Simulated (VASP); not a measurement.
# ErAs (Fm-3m) in VASP: a series of runs

One crystal, ErAs, is run at these levels: PBE; tasks: single point.

Everything below comes from runs of VASP 6.6.1. Logs are shortened: lines on timing, memory, paths and dates and some standing lists are left out, and cuts for length are marked.

## 1. Starting point

The structure is cubic, space group Fm-3m (No. 225). Conventional cell: a = 5.732 Å, b = 5.732 Å, c = 5.732 Å, α = 90.00°, β = 90.00°, γ = 90.00°. Er (site symmetry m-3m) is surrounded by 6 As at 2.87 Å. As (site symmetry m-3m) has 6 Er at 2.87 Å as nearest neighbours.

## 2. Single point, PBE, collinear spin, ferromagnetic start

File INCAR:

```
SYSTEM = ErAs
  PREC = Accurate
  ENCUT = 600
  EDIFF = 1E-6
  ISMEAR = 0
  SIGMA = 0.05
  LREAL = .FALSE.
  LASPH = .TRUE.
  NELM = 120
  ALGO = Normal
  ISIF = 2
  LWAVE = .FALSE.
  LCHARG = .TRUE.
  ISPIN = 2
  MAGMOM = 3 0
  LORBIT = 11
  LMAXMIX = 6
  GGA = PE
  LELF = .TRUE.
  LVHAR = .TRUE.
```

File KPOINTS:

```
Automatic mesh
0
G
  8 8 8
  0 0 0
```

File POSCAR:

```
ErAs
4.0531
    0.000000000000      0.707113073943      0.707113073943
    0.707113073943      0.000000000000      0.707113073943
    0.707113073943      0.707113073943      0.000000000000
Er As
1 1
Direct
    0.0000000000      0.0000000000      0.0000000000
    0.5000000000      0.5000000000      0.5000000000
```

Potentials or basis: VASP PAW PBE potentials, release 64 (Er_3, As_d), 4f in core.

On the command line:

```sh
$ cat potpaw_PBE.64/Er_3/POTCAR potpaw_PBE.64/As_d/POTCAR > POTCAR
$ mpirun -np 1 vasp_std > vasp.out
```

OUTCAR:

```text
SYSTEM = ErAs
   PREC = Accurate
   ENCUT = 600
   EDIFF = 1E-6
   ISMEAR = 0
   LREAL = .FALSE.
   LASPH = .TRUE.
   NELM = 120
   ISIF = 2
   ISPIN = 2
   LORBIT = 11
   GGA = PE

 ion  position               nearest neighbor table
   1  0.000  0.000  0.000-   2 2.87   2 2.87   2 2.87   2 2.87   2 2.87   2 2.87
   2  0.500  0.500  0.500-   1 2.87   1 2.87   1 2.87   1 2.87   1 2.87   1 2.87

  LATTYP: Found a face centered cubic cell.
 ALAT       =     5.7320000000

  Lattice vectors:

 A1 = (   0.0000000000,   2.8660000000,   2.8660000000)
 A2 = (   2.8660000000,   0.0000000000,   2.8660000000)
 A3 = (   2.8660000000,   2.8660000000,   0.0000000000)

Analysis of symmetry for initial positions (statically):
=====================================================================
 Subroutine PRICEL returns:
 Original cell was already a primitive cell.

 Routine SETGRP: Setting up the symmetry group for a
 face centered cubic supercell.

 Subroutine GETGRP returns: Found 48 space group operations
 (whereof 48 operations were pure point group operations)
 out of a pool of 48 trial point group operations.

The static configuration has the point symmetry O_h .

Analysis of symmetry for dynamics (positions and initial velocities):
=====================================================================
 Subroutine PRICEL returns:
 Original cell was already a primitive cell.

 Routine SETGRP: Setting up the symmetry group for a
 face centered cubic supercell.

 Subroutine GETGRP returns: Found 48 space group operations
 (whereof 48 operations were pure point group operations)
 out of a pool of 48 trial point group operations.

The dynamic configuration has the point symmetry O_h .

Analysis of structural, dynamic, and magnetic symmetry:
=====================================================================
 Subroutine PRICEL returns:
 Original cell was already a primitive cell.

 Routine SETGRP: Setting up the symmetry group for a
 face centered cubic supercell.

 Subroutine GETGRP returns: Found 48 space group operations
 (whereof 48 operations were pure point group operations)
 out of a pool of 48 trial point group operations.

The overall configuration has the point symmetry O_h .

 Subroutine INISYM returns: Found 48 space group operations
 (whereof 48 operations are pure point group operations),
 and found     1 'primitive' translations

----------------------------------------------------------------------------------------

                                     Primitive cell

  volume of cell :      47.0824

  direct lattice vectors                    reciprocal lattice vectors
     0.000000000  2.866000000  2.866000000    -0.174459177  0.174459177  0.174459177
     2.866000000  0.000000000  2.866000000     0.174459177 -0.174459177  0.174459177
     2.866000000  2.866000000  0.000000000     0.174459177  0.174459177 -0.174459177

  length of vectors
     4.053136070  4.053136070  4.053136070     0.302172158  0.302172158  0.302172158

  position of ions in fractional coordinates (direct lattice)
     0.000000000  0.000000000  0.000000000
     0.500000000  0.500000000  0.500000000

  ion indices of the primitive-cell ions
   primitive index   ion index
                 1           1
                 2           2

----------------------------------------------------------------------------------------

 KPOINTS: Automatic mesh

Automatic generation of k-mesh.
 Grid dimensions read from file:
 generate k-points for:    8    8    8

 Generating k-lattice:

  Cartesian coordinates                     Fractional coordinates (reciprocal lattice)
    -0.021807397  0.021807397  0.021807397     0.125000000  0.000000000  0.000000000
     0.021807397 -0.021807397  0.021807397     0.000000000  0.125000000  0.000000000
     0.021807397  0.021807397 -0.021807397     0.000000000  0.000000000  0.125000000

  Length of vectors
     0.037771520  0.037771520  0.037771520

  Shift w.r.t. Gamma in fractional coordinates (k-lattice)
     0.000000000  0.000000000  0.000000000

 Subroutine IBZKPT returns following result:
 ===========================================

 Found     29 irreducible k-points:

 Following reciprocal coordinates:
            Coordinates               Weight
  0.000000  0.000000  0.000000      1.000000
  0.125000  0.000000  0.000000      8.000000
  0.250000  0.000000  0.000000      8.000000
  0.375000  0.000000  0.000000      8.000000
  0.500000  0.000000  0.000000      4.000000
  0.125000  0.125000  0.000000      6.000000
[... 16 lines left out ...]
  0.500000  0.250000  0.125000     48.000000
 -0.375000  0.250000  0.125000     24.000000
 [... further k-points ...]
   k-points           NKPTS =     29   k-points in BZ     NKDIM =     29   number of bands    NBANDS=     18
   number of dos      NEDOS =    301   number of ions     NIONS =      2
   total plane-waves  NPLWV =  32768
   dimension x,y,z NGX =    32 NGY =   32 NGZ =   32
   dimension x,y,z NGXF=    64 NGYF=   64 NGZF=   64
   ions per type =               1   1
   NGX,Y,Z   is equivalent  to a cutoff of  13.13, 13.13, 13.13 a.u.
   NGXF,Y,Z  is equivalent  to a cutoff of  26.25, 26.25, 26.25 a.u.
 SYSTEM =  ErAs
   PREC   = accura    normal or accurate (medium, high low for compatibility)
   ISTART =      0    job   : 0-new  1-cont  2-samecut
   ICHARG =      2    charge: 1-file 2-atom 10-const
   ISPIN  =      2    spin polarized calculation?
   LNONCOLLINEAR =      F non collinear calculations
   LSORBIT =      F    spin-orbit coupling
   LASPH  =      T    aspherical Exc in radial PAW
   ENCUT  =  600.0 eV  44.10 Ry    6.64 a.u.   8.10  8.10  8.10*2*pi/ulx,y,z
   NELM   =    120;   NELMIN=  2; NELMDL= -5     # of ELM steps
   EDIFF  = 0.1E-05   stopping-criterion for ELM
   LREAL  =      F    real-space projection
   EDIFFG = 0.1E-04   stopping-criterion for IOM
   NSW    =      0    number of steps for IOM
   IBRION =     -1    ionic relax: 0-MD 1-quasi-New 2-CG
   NFREE  =      0    steps in history (QN), initial steepest desc. (CG)
   ISIF   =      2    stress and relaxation
   ISYM   =      2    0-nonsym 1-usesym 2-fastsym
   POTIM  = 0.5000    time-step for ionic-motion
   TEBEG  =    0.0;   TEEND  =   0.0 temperature during run
   PSTRESS=    0.0 pullay stress
   NELECT =      24.0000    total number of electrons
   NUPDOWN=      -1.0000    fix difference up-down
   EMIN   =  10.00;   EMAX   =-10.00  energy-range for DOS
   EFERMI =   0.00;   METHOD = LEGACY
   ISMEAR =     0;   SIGMA  =   0.05  broadening in eV -4-tet -1-fermi 0-gaus
   EFERMI_NEDOS =   21; number of points for ismear=-14 and -15
   IALGO  =     38    algorithm
   IMIX   =      4    mixing-type and parameters
     AMIX     =   0.40;   BMIX     =  1.00
     AMIX_MAG =   1.60;   BMIX_MAG =  1.00
  volume/ion in A,a.u.               =      23.54       158.86
  Fermi-wavevector in a.u.,A,eV,Ry     =   1.307753  2.471295 23.268927  1.710218
  Thomas-Fermi vector in A             =   2.438466
   LORBIT       =     11    0 simple, 1 ext, 2 COOP (PROOUT), +10 PAW based schemes
   GGA     = PE    functional components
   LHFCALC =     F    Hartree Fock is set to
   AEXX    =    0.0000 exact exchange contribution
   IVDW    =     0    specifies the selected vdW correction
   LEPSILON=     F    determine dielectric tensor
   LRPA    =     F    only Hartree local field effects (RPA)
 spin polarized calculation
 Gauss-broadening in eV      SIGMA  =   0.05
  energy-cutoff  :      600.00
  volume of cell :       47.08
 maximum number of plane-waves:      1591
   NGX = 17   NGY = 17   NGZ = 17

 number of electron      24.0000015 magnetization       0.0004629

 number of electron      24.0000015 magnetization      -0.0002325

 Free energy of the ion-electron system (eV)
  ---------------------------------------------------
  ext. energy  EPLUGINS =         0.00000000
  ---------------------------------------------------
  free energy    TOTEN  =       -12.22114991 eV

  energy without entropy =      -12.22048874  energy(sigma->0) =      -12.22081933

 E-fermi :   3.1705     XC(G=0): -10.5804

 val. band max:        3.1704792119   @ k =   0.1250   0.1250   0.0000
 cond. band min:       3.1705713606   @ k =   0.1250   0.1250   0.0000
 fundamental gap:      0.0000921488
 Fermi energy:         3.1705254284

 spin component 1

 k-point     1 :       0.0000    0.0000    0.0000
  band No.  band energies     occupation
      1     -31.1671      1.00000
      2     -31.1671      1.00000
      3     -31.1511      1.00000
      4     -31.1511      1.00000
      5     -31.1511      1.00000
      6     -21.1173      1.00000
[... 10 lines left out ...]
     17       5.6437      0.00000
     18       6.8232      0.00000

 k-point     2 :       0.1250    0.0000    0.0000
  band No.  band energies     occupation
      1     -31.1674      1.00000
      2     -31.1674      1.00000
      3     -31.1511      1.00000
      4     -31.1510      1.00000
      5     -31.1510      1.00000
      6     -21.1456      1.00000
[... 10 lines left out ...]
     17       6.7093      0.00000
     18       8.0141      0.00000

 k-point     3 :       0.2500    0.0000    0.0000
  band No.  band energies     occupation
      1     -31.1681      1.00000
      2     -31.1681      1.00000
      3     -31.1510      1.00000
      4     -31.1507      1.00000
      5     -31.1507      1.00000
      6     -21.2128      1.00000
[... 412 lines left out ...]
 k-point    23 :       0.5000    0.2500    0.1250
  band No.  band energies     occupation
      1     -31.1687      1.00000
      2     -31.1676      1.00000
      3     -31.1510      1.00000
      4     -31.1504      1.00000
      5     -31.1501      1.00000
      6     -21.2584      1.00000
[... 10 lines left out ...]
     17       9.0730      0.00000
     18      11.2855      0.00000

 k-point    24 :      -0.3750    0.2500    0.1250
  band No.  band energies     occupation
      1     -31.1685      1.00000
      2     -31.1679      1.00000
      3     -31.1507      1.00000
      4     -31.1505      1.00000
      5     -31.1500      1.00000
      6     -21.2742      1.00000
[... 10 lines left out ...]
     17       9.3289      0.00000
     18      10.4155      0.00000

 [... further k-points ...]

 spin component 2

 k-point     1 :       0.0000    0.0000    0.0000
  band No.  band energies     occupation
      1     -31.1671      1.00000
      2     -31.1671      1.00000
      3     -31.1512      1.00000
      4     -31.1512      1.00000
      5     -31.1512      1.00000
      6     -21.1163      1.00000
[... 10 lines left out ...]
     17       5.6437      0.00000
     18       6.8233      0.00000

 k-point     2 :       0.1250    0.0000    0.0000
  band No.  band energies     occupation
      1     -31.1674      1.00000
      2     -31.1674      1.00000
      3     -31.1511      1.00000
      4     -31.1510      1.00000
      5     -31.1510      1.00000
      6     -21.1446      1.00000
[... 10 lines left out ...]
     17       6.7093      0.00000
     18       8.0142      0.00000

 k-point     3 :       0.2500    0.0000    0.0000
  band No.  band energies     occupation
      1     -31.1681      1.00000
      2     -31.1681      1.00000
      3     -31.1511      1.00000
      4     -31.1508      1.00000
      5     -31.1508      1.00000
      6     -21.2119      1.00000
[... 412 lines left out ...]
 k-point    23 :       0.5000    0.2500    0.1250
  band No.  band energies     occupation
      1     -31.1687      1.00000
      2     -31.1676      1.00000
      3     -31.1510      1.00000
      4     -31.1504      1.00000
      5     -31.1501      1.00000
      6     -21.2574      1.00000
[... 10 lines left out ...]
     17       9.0730      0.00000
     18      11.2961      0.00000

 k-point    24 :      -0.3750    0.2500    0.1250
  band No.  band energies     occupation
      1     -31.1685      1.00000
      2     -31.1680      1.00000
      3     -31.1508      1.00000
      4     -31.1505      1.00000
      5     -31.1500      1.00000
      6     -21.2733      1.00000
[... 10 lines left out ...]
     17       9.3290      0.00000
     18      10.4155      0.00000

 [... further k-points ...]
[... 5 lines left out ...]
  --------------------------------------------------------------------------------------
  -------------------------------------------------------------------------------------
  Total        0.3693826      0.3693826      0.3693826      0.0000000     -0.0000000     -0.0000000
  in kB       12.5698039     12.5698039     12.5698039      0.0000000     -0.0000000     -0.0000000
  external PRESSURE =      12.5698039 kB  Pullay stress =       0.0000000 kB

 VOLUME and BASIS-vectors are now :
 -----------------------------------------------------------------------------
  energy-cutoff  :      600.00
  volume of cell :       47.08
      direct lattice vectors                 reciprocal lattice vectors
     0.000000000  2.866000000  2.866000000    -0.174459177  0.174459177  0.174459177
     2.866000000  0.000000000  2.866000000     0.174459177 -0.174459177  0.174459177
     2.866000000  2.866000000  0.000000000     0.174459177  0.174459177 -0.174459177

 POSITION                                       TOTAL-FORCE (eV/Angst)
 -----------------------------------------------------------------------------------
      0.00000      0.00000      0.00000         0.000000      0.000000      0.000000
      2.86600      2.86600      2.86600        -0.000000     -0.000000     -0.000000
 -----------------------------------------------------------------------------------
    total drift:                               -0.000000     -0.000000      0.000000

  FREE ENERGIE OF THE ION-ELECTRON SYSTEM (eV)
  ---------------------------------------------------
  free  energy   TOTEN  =       -12.2211499138 eV

  energy  without entropy=      -12.2204887418  energy(sigma->0) =      -12.22081933

 total charge

# of ion       s       p       d       tot
------------------------------------------
    1        0.344   6.750   1.169   8.264
    2        1.444   2.303  10.013  13.761
--------------------------------------------------
tot          1.789   9.053  11.182  22.024

 magnetization (x)

# of ion       s       p       d       tot
------------------------------------------
    1       -0.000  -0.000  -0.000  -0.000
    2        0.000  -0.000   0.000  -0.000
--------------------------------------------------
tot         -0.000  -0.000  -0.000  -0.000
```

It took 62 s on 1 thread of Intel Xeon Platinum 8259CL at 2.50GHz (Skylake/Cascade Lake), shared host; peak memory 0.23 GiB.

What came out:

* Free energy: -12.2211 eV
* Pressure: 1.3 GPa
* Band gap on the k mesh: none (metal or under the smearing width)
* Net moment: 0.00 μB per cell
* Valence electrons inside the program's atomic spheres: Er 8.26; As 13.76

Caveat: the magnetic or orbital state may not be the lowest; spin-orbit coupling is left out, which moves the levels of the heavy elements; the 4f electrons are frozen in the core as for a trivalent ion, so they carry no moment and show no levels. The state reached can hang on the start; a lower one may exist.

[end of part 1 of 2]
